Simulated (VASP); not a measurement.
# Ca12Sn4H7 (a cell with a defect) in VASP: notebook

One crystal, Ca12Sn4H7 (a cell with a defect), is run at these levels: PBE; tasks: single point, molecular dynamics.

Program: VASP 6.6.1. These are calculated values, not measurements. Logs are shortened: lines on timing, memory, paths and dates and some standing lists are left out, and cuts for length are marked.

**1. Starting point**

The cell holds a defect, 23 atoms: a = 7.209 Å, b = 7.209 Å, c = 10.440 Å, α = 90.00°, β = 90.00°, γ = 104.11°.

**2. Single point, PBE**

INCAR

```
SYSTEM = Ca12Sn4H7
  ALGO = Fast
  EDIFF = 1E-7
  ENCUT = 520
  GGA = PE
  ISIF = 2
  ISMEAR = -1
  LASPH = .TRUE.
  LCHARG = .FALSE.
  LREAL = Auto
  LWAVE = .FALSE.
  NBANDS = 108
  NELM = 100
  PREC = Accurate
  SIGMA = 0.05
```

KPOINTS

```
k-points
0
G
  1 1 1
  0 0 0
```

POSCAR

```
Ca12Sn4H7
1.0
    4.4330000000     -5.6855000000      0.0000000000
    4.4330000000      5.6855000000      0.0000000000
    0.0000000000      0.0000000000     10.4400000000
Ca Sn H
12 4 7
Direct
    0.8962247888      0.1098207786      0.1336398467
    0.0767443183      0.8987124829      0.3669540230
    0.8610380116      0.5740623719      0.1138409962
    0.1658458074      0.4196493427      0.3632088123
    0.5361994281      0.7930809689      0.3610823755
    0.4463696497      0.2045439528      0.1305747126
    0.9127958562      0.1459679607      0.6261590038
    0.0790742200      0.8826447063      0.8641475096
    0.8200157236      0.6196639516      0.6294444444
    0.1770269401      0.4248679392      0.8784961686
    0.5809506556      0.8593606460      0.8812068966
    0.4083114777      0.1737322850      0.6342816092
    0.3306103987      0.7009032489      0.1128352490
    0.6916554599      0.2758608947      0.3698563218
    0.3090751575      0.6690434980      0.6386494253
    0.6824226765      0.3175998816      0.8840996169
    0.8204126704      0.8385992854      0.2594157088
    0.8410170537      0.8571106251      0.0135632184
    0.1815638146      0.1642742183      0.2662068966
    0.1655012306      0.1654484648      0.5010440613
    0.8356928492      0.8988886983      0.7417049808
    0.8068728516      0.8463416758      0.4901915709
    0.1447027061      0.1720353945      0.7600287356
```

Potentials or basis: VASP PAW PBE potentials, release 64 (Ca_sv, Sn_d, H).

On the command line:

```console
> cat potpaw_PBE.64/Ca_sv/POTCAR potpaw_PBE.64/Sn_d/POTCAR potpaw_PBE.64/H/POTCAR > POTCAR
> mpirun -np 1 vasp_gam > vasp.out
```

OUTCAR:

```text
SYSTEM = Ca12Sn4H7
   EDIFF = 1E-7
   ENCUT = 520
   GGA = PE
   ISIF = 2
   ISMEAR = -1
   LASPH = .TRUE.
   LREAL = Auto
   NELM = 100
   PREC = Accurate

 ion  position               nearest neighbor table
   1  0.896  0.110  0.134-  14 3.25
   2  0.077  0.899  0.367-
   3  0.861  0.574  0.114-  16 3.11  13 3.28  14 3.46
   4  0.166  0.420  0.363-  14 3.32  13 3.34  15 3.42
   5  0.536  0.793  0.361-  13 2.98  15 3.34  14 3.39
   6  0.446  0.205  0.131-  14 3.03  16 3.08
   7  0.913  0.146  0.626-  14 3.36
   8  0.079  0.883  0.864-  15 3.45
   9  0.820  0.620  0.629-  16 3.43  15 3.46
  10  0.177  0.425  0.878-  15 3.08  13 3.18  16 3.46
  11  0.581  0.859  0.881-  13 3.07  16 3.20  15 3.29
  12  0.408  0.174  0.634-  16 3.28  14 3.41
  13  0.331  0.701  0.113-   5 2.98  11 3.07  10 3.18   3 3.28   4 3.34
  14  0.692  0.276  0.370-   6 3.03   1 3.25   4 3.32   7 3.36   5 3.39  12 3.41   3 3.46
  15  0.309  0.669  0.639-  10 3.08  11 3.29   5 3.34   4 3.42   8 3.45   9 3.46
  16  0.682  0.318  0.884-   6 3.08   3 3.11  11 3.20  12 3.28   9 3.43  10 3.46
  17  0.820  0.839  0.259-
  18  0.841  0.857  0.014-
  19  0.182  0.164  0.266-
  20  0.166  0.165  0.501-
  21  0.836  0.899  0.742-
  22  0.807  0.846  0.490-
  23  0.145  0.172  0.760-

  LATTYP: Found a base centered orthorhombic cell.
 ALAT       =     8.8660000000
 B/A-ratio  =     1.2825400406
 C/A-ratio  =     1.1775321453

  Lattice vectors:

 A1 = (   4.4330000000,  -5.6855000000,   0.0000000000)
 A2 = (   4.4330000000,   5.6855000000,   0.0000000000)
 A3 = (   0.0000000000,   0.0000000000,  10.4400000000)

Analysis of symmetry for initial positions (statically):
=====================================================================
 Subroutine PRICEL returns:
 Original cell was already a primitive cell.

 Routine SETGRP: Setting up the symmetry group for a
 base centered orthorhombic supercell.

 Subroutine GETGRP returns: Found  1 space group operations
 (whereof  1 operations were pure point group operations)
 out of a pool of  8 trial point group operations.

The static configuration has the point symmetry C_1 .

Analysis of symmetry for dynamics (positions and initial velocities):
=====================================================================
 Subroutine PRICEL returns:
 Original cell was already a primitive cell.

 Routine SETGRP: Setting up the symmetry group for a
 base centered orthorhombic supercell.

 Subroutine GETGRP returns: Found  1 space group operations
 (whereof  1 operations were pure point group operations)
 out of a pool of  8 trial point group operations.

The dynamic configuration has the point symmetry C_1 .

 Subroutine INISYM returns: Found  1 space group operations
 (whereof  1 operations are pure point group operations),
 and found     1 'primitive' translations

----------------------------------------------------------------------------------------

                                     Primitive cell

  volume of cell :     526.2558

  direct lattice vectors                    reciprocal lattice vectors
     4.433000000 -5.685500000  0.000000000     0.112790435 -0.087943013  0.000000000
     4.433000000  5.685500000  0.000000000     0.112790435  0.087943013  0.000000000
     0.000000000  0.000000000 10.440000000     0.000000000  0.000000000  0.095785441

  length of vectors
     7.209465948  7.209465948 10.440000000     0.143023270  0.143023270  0.095785441

  position of ions in fractional coordinates (direct lattice)
     0.896224789  0.109820779  0.133639847
     0.076744318  0.898712483  0.366954023
     0.861038012  0.574062372  0.113840996
     0.165845807  0.419649343  0.363208812
     0.536199428  0.793080969  0.361082375
     0.446369650  0.204543953  0.130574713
[... 15 lines left out ...]
     0.806872852  0.846341676  0.490191571
     0.144702706  0.172035394  0.760028736

  ion indices of the primitive-cell ions
   primitive index   ion index
                 1           1
                 2           2
                 3           3
                 4           4
                 5           5
                 6           6
[... 15 lines left out ...]
                22          22
                23          23

----------------------------------------------------------------------------------------

 KPOINTS: k-points

Automatic generation of k-mesh.
 Grid dimensions read from file:
 generate k-points for:    1    1    1

 Generating k-lattice:

  Cartesian coordinates                     Fractional coordinates (reciprocal lattice)
     0.112790435 -0.087943013  0.000000000     1.000000000  0.000000000  0.000000000
     0.112790435  0.087943013  0.000000000     0.000000000  1.000000000  0.000000000
     0.000000000  0.000000000  0.095785441     0.000000000  0.000000000  1.000000000

  Length of vectors
     0.143023270  0.143023270  0.095785441

  Shift w.r.t. Gamma in fractional coordinates (k-lattice)
     0.000000000  0.000000000  0.000000000

 Subroutine IBZKPT returns following result:
 ===========================================

 Found      1 irreducible k-points:

 Following reciprocal coordinates:
            Coordinates               Weight
  0.000000  0.000000  0.000000      1.000000
   k-points           NKPTS =      1   k-points in BZ     NKDIM =      1   number of bands    NBANDS=    108
   number of dos      NEDOS =    301   number of ions     NIONS =     23
   total plane-waves  NPLWV = 233280
   dimension x,y,z NGX =    54 NGY =   54 NGZ =   80
   dimension x,y,z NGXF=   108 NGYF=  108 NGZF=  160
   ions per type =              12   4   7
   NGX,Y,Z   is equivalent  to a cutoff of  12.45, 12.45, 12.74 a.u.
   NGXF,Y,Z  is equivalent  to a cutoff of  24.90, 24.90, 25.48 a.u.
 SYSTEM =  Ca12Sn4H7
   PREC   = accura    normal or accurate (medium, high low for compatibility)
   ISTART =      0    job   : 0-new  1-cont  2-samecut
   ICHARG =      2    charge: 1-file 2-atom 10-const
   ISPIN  =      1    spin polarized calculation?
   LNONCOLLINEAR =      F non collinear calculations
   LSORBIT =      F    spin-orbit coupling
   LASPH  =      T    aspherical Exc in radial PAW
   ENCUT  =  520.0 eV  38.22 Ry    6.18 a.u.  13.40 13.40 19.41*2*pi/ulx,y,z
   NELM   =    100;   NELMIN=  2; NELMDL= -5     # of ELM steps
   EDIFF  = 0.1E-06   stopping-criterion for ELM
   LREAL  =      T    real-space projection
   EDIFFG = 0.1E-05   stopping-criterion for IOM
   NSW    =      0    number of steps for IOM
   IBRION =     -1    ionic relax: 0-MD 1-quasi-New 2-CG
   NFREE  =      0    steps in history (QN), initial steepest desc. (CG)
   ISIF   =      2    stress and relaxation
   ISYM   =      2    0-nonsym 1-usesym 2-fastsym
   POTIM  = 0.5000    time-step for ionic-motion
   TEBEG  =    0.0;   TEEND  =   0.0 temperature during run
   PSTRESS=    0.0 pullay stress
   NELECT =     183.0000    total number of electrons
   NUPDOWN=      -1.0000    fix difference up-down
   EMIN   =  10.00;   EMAX   =-10.00  energy-range for DOS
   EFERMI =   0.00;   METHOD = LEGACY
   ISMEAR =    -1;   SIGMA  =   0.05  broadening in eV -4-tet -1-fermi 0-gaus
   EFERMI_NEDOS =   21; number of points for ismear=-14 and -15
   IALGO  =     68    algorithm
   IMIX   =      4    mixing-type and parameters
     AMIX     =   0.40;   BMIX     =  1.00
     AMIX_MAG =   1.60;   BMIX_MAG =  1.00
  volume/ion in A,a.u.               =      22.88       154.41
  Fermi-wavevector in a.u.,A,eV,Ry     =   1.151223  2.175497 18.032006  1.325315
  Thomas-Fermi vector in A             =   2.287882
   LORBIT       =      0    0 simple, 1 ext, 2 COOP (PROOUT), +10 PAW based schemes
   GGA     = PE    functional components
   LHFCALC =     F    Hartree Fock is set to
   AEXX    =    0.0000 exact exchange contribution
   IVDW    =     0    specifies the selected vdW correction
   LEPSILON=     F    determine dielectric tensor
   LRPA    =     F    only Hartree local field effects (RPA)
 non-spin polarized calculation
 RMM-DIIS sequential band-by-band and
  energy-cutoff  :      520.00
  volume of cell :      526.26
 maximum number of plane-waves:      7092
 NGX is ok and might be reduce to    54
   NGX = 27   NGY = 27   NGZ = 39

 number of electron     183.0000013 magnetization

 Free energy of the ion-electron system (eV)
  ---------------------------------------------------
  ext. energy  EPLUGINS =         0.00000000
  ---------------------------------------------------
  free energy    TOTEN  =       -73.91408987 eV

  energy without entropy =      -73.84064330  energy(sigma->0) =      -73.87736658

 E-fermi :   3.4745     XC(G=0):  -8.8790

 val. band max:        3.0294098022   @ k =   0.0000   0.0000   0.0000
 cond. band min:       3.4757690104   @ k =   0.0000   0.0000   0.0000
 fundamental gap:      0.4463592082
 Fermi energy:         3.4744848626

 k-point     1 :       0.0000    0.0000    0.0000
  band No.  band energies     occupation
      1     -37.9525      2.00000
      2     -37.7982      2.00000
      3     -37.7838      2.00000
      4     -37.6690      2.00000
      5     -37.6393      2.00000
      6     -37.6307      2.00000
[... 95 lines left out ...]
    102       5.4095      0.00000
    103       5.5080      0.00000
 [bands above 103 left out]

------------------------ aborting loop because EDIFF is reached ----------------------------------------

  FORCE on cell =-STRESS in cart. coord.  units (eV):
  Direction    XX          YY          ZZ          XY          YZ          ZX
  --------------------------------------------------------------------------------------
  -------------------------------------------------------------------------------------
  Total        2.0504453      3.9554448      9.8657684     -0.8900977     -1.5297818      1.0960573
  in kB        6.2425478     12.0422884     30.0361737     -2.7098881     -4.6573963      3.3369288
  external PRESSURE =      16.1070033 kB  Pullay stress =       0.0000000 kB

 VOLUME and BASIS-vectors are now :
 -----------------------------------------------------------------------------
  energy-cutoff  :      520.00
  volume of cell :      526.26
      direct lattice vectors                 reciprocal lattice vectors
     4.433000000 -5.685500000  0.000000000     0.112790435 -0.087943013  0.000000000
     4.433000000  5.685500000  0.000000000     0.112790435  0.087943013  0.000000000
     0.000000000  0.000000000 10.440000000     0.000000000  0.000000000  0.095785441

 POSITION                                       TOTAL-FORCE (eV/Angst)
 -----------------------------------------------------------------------------------
      4.45980     -4.47110      1.39520        -0.155719     -0.269465      0.143074
      4.32420      4.67330      3.83100         0.213106     -0.241808      0.684039
      6.36180     -1.63160      1.18850         0.213552      0.775610      0.641579
      2.59550      1.44300      3.79190         0.033430      0.184789      0.554169
      5.89270      1.46050      3.76970         1.102799     -0.395111      0.768704
      2.88550     -1.37490      1.36320        -0.621783      0.313994      0.181280
[... 15 lines left out ...]
      7.32870      0.22440      5.11760         0.050375     -0.035535      0.200673
      1.40410      0.15540      7.93470         0.006847     -0.511469      0.104174
 -----------------------------------------------------------------------------------
    total drift:                               -0.009217     -0.021153     -0.005651

  FREE ENERGIE OF THE ION-ELECTRON SYSTEM (eV)
  ---------------------------------------------------
  free  energy   TOTEN  =       -73.9140898674 eV

  energy  without entropy=      -73.8406432963  energy(sigma->0) =      -73.87736658
```

Run time: 6.2 min. Hardware: 1 thread of Intel Xeon Platinum 8488C (Sapphire Rapids), shared host; peak memory 0.52 GiB.

Results:

```yaml
Free_energy: -73.9141 eV
Pressure: 1.6 GPa
Largest_force: 1.401 eV/Å
Band_gap_on_the_k_mesh: none (metal or under the smearing width)
```

Forces on the atoms (eV/Å):
```
Ca  -0.156 -0.269  0.143
Ca   0.213 -0.242  0.684
Ca   0.214  0.776  0.642
Ca   0.033  0.185  0.554
Ca   1.103 -0.395  0.769
Ca  -0.622  0.314  0.181
Ca  -0.358  0.337 -0.489
Ca   0.532 -0.121  0.268
Ca  -0.606 -0.315 -0.351
Ca   0.256  0.001 -0.091
Ca  -0.178 -0.159 -0.260
Ca   0.295 -0.280 -0.355
Sn  -0.604  0.711  0.128
Sn   0.583 -0.225  0.585
Sn  -0.020  0.967 -0.548
Sn   0.410 -0.230 -0.667
H   -0.230 -0.059 -0.549
H   -0.130 -0.181 -0.425
H   -0.155  0.112 -0.651
H    0.026  0.018 -0.103
H   -0.663 -0.396  0.231
H    0.050 -0.036  0.201
H    0.007 -0.511  0.104
```

**3. Single point, PBE**

INCAR

```
  ALGO = Normal
  EDIFF = 1E-7
  ENCUT = 520
  GGA = PE
  ISIF = 2
  ISMEAR = -1
  LASPH = T
  LCHARG = F
  LREAL = Auto
  LWAVE = F
  NBANDS = 108
  NELM = 100
  PREC = Accurate
  SIGMA = 0.05
```

KPOINTS

```
k-points
0
Gamma
  1 1 1
```

POSCAR

```
Ca12Sn4H7
1.0
    4.4330000000     -5.6855000000      0.0000000000
    4.4330000000      5.6855000000      0.0000000000
    0.0000000000      0.0000000000     10.4400000000
Ca Sn H
12 4 7
Direct
    0.8784484002      0.0793454189      0.1323754789
    0.0562916193      0.9056980040      0.3726149425
    0.8894776423      0.5810614960      0.1193295019
    0.1439125124      0.4387854348      0.3642145594
    0.5359003118      0.8046365707      0.3706992337
    0.4608670435      0.2047769899      0.1376532567
    0.9182385546      0.1626321875      0.6212260536
    0.0758806596      0.8817552529      0.8609003831
    0.8131119134      0.5943096972      0.6201819923
    0.1765016299      0.4448157624      0.8759770115
    0.5641256515      0.8895851538      0.8787643678
    0.4338273216      0.1646161704      0.6279501916
    0.3373324299      0.7108967602      0.1051628352
    0.7022367332      0.2506845390      0.3722030651
    0.2980580723      0.6559685463      0.6439367816
    0.6813200123      0.3305680996      0.8844444444
    0.7986932259      0.8248123008      0.2639463602
    0.8373241703      0.8409298338      0.0032088123
    0.1428385096      0.1737416844      0.2510727969
    0.1860847878      0.1906578244      0.5010153257
    0.8041711611      0.8677891367      0.7350957854
    0.8099421738      0.8391216655      0.5303544061
    0.1660793394      0.1799391582      0.7590996169
```

Potentials or basis: VASP PAW PBE potentials, release 64 (Ca_sv, Sn_d, H).

On the command line:

```console
> cat potpaw_PBE.64/Ca_sv/POTCAR potpaw_PBE.64/Sn_d/POTCAR potpaw_PBE.64/H/POTCAR > POTCAR
> mpirun -np 1 vasp_gam > vasp.out
```

Wall time 82 s (1 thread of Intel Xeon Platinum 8488C (Sapphire Rapids), shared host); peak memory 0.5 GiB.

The run converged. Its results:

* Free energy: -73.3086 eV
* Pressure: 1.9 GPa
* Largest force: 1.711 eV/Å
* Band gap on the k mesh: none (metal or under the smearing width)

Forces on the atoms (eV/Å):
```
Ca   0.155  0.065 -0.074
Ca   0.778 -0.192  0.792
Ca  -0.480  0.981  0.238
Ca   0.019 -0.758  0.317
Ca   0.297 -0.289  0.562
Ca  -0.833  0.924  0.030
Ca  -0.499 -0.848  0.499
Ca   0.198  0.398 -0.231
Ca  -0.345 -0.168  0.449
Ca  -0.462 -0.693  0.247
Ca  -0.079 -1.122 -0.548
Ca  -0.329  0.575 -0.244
Sn  -0.232  0.671  0.930
Sn   0.766  0.136  0.477
Sn   0.381  1.131 -1.226
Sn   0.600 -0.194 -0.461
H   -0.031 -0.346 -0.474
H   -0.125 -0.082 -0.207
H    0.128 -0.223 -0.295
H   -0.260  0.028 -0.192
H    0.074 -0.202  0.384
H    0.444  0.527 -1.103
H   -0.167 -0.320  0.129
```

Stress tensor (GPa, compression positive):
```
 0.87  0.02 -0.10
 0.02  1.49 -0.71
-0.10 -0.71  3.40
```

Levels at points of the mesh, in eV from the Fermi level:
| k point | band 87 | band 88 | band 89 | band 90 | band 91 | band 92 | band 93 | band 94 | band 95 | band 96 |
| --- | --- | --- | --- | --- | --- | --- | --- | --- | --- | --- |
| (0.00, 0.00, 0.00) | -0.96 | -0.90 | -0.78 | -0.59 | -0.55 | 0.00 | 0.37 | 0.82 | 0.96 | 1.02 |

[end of part 1 of 3]
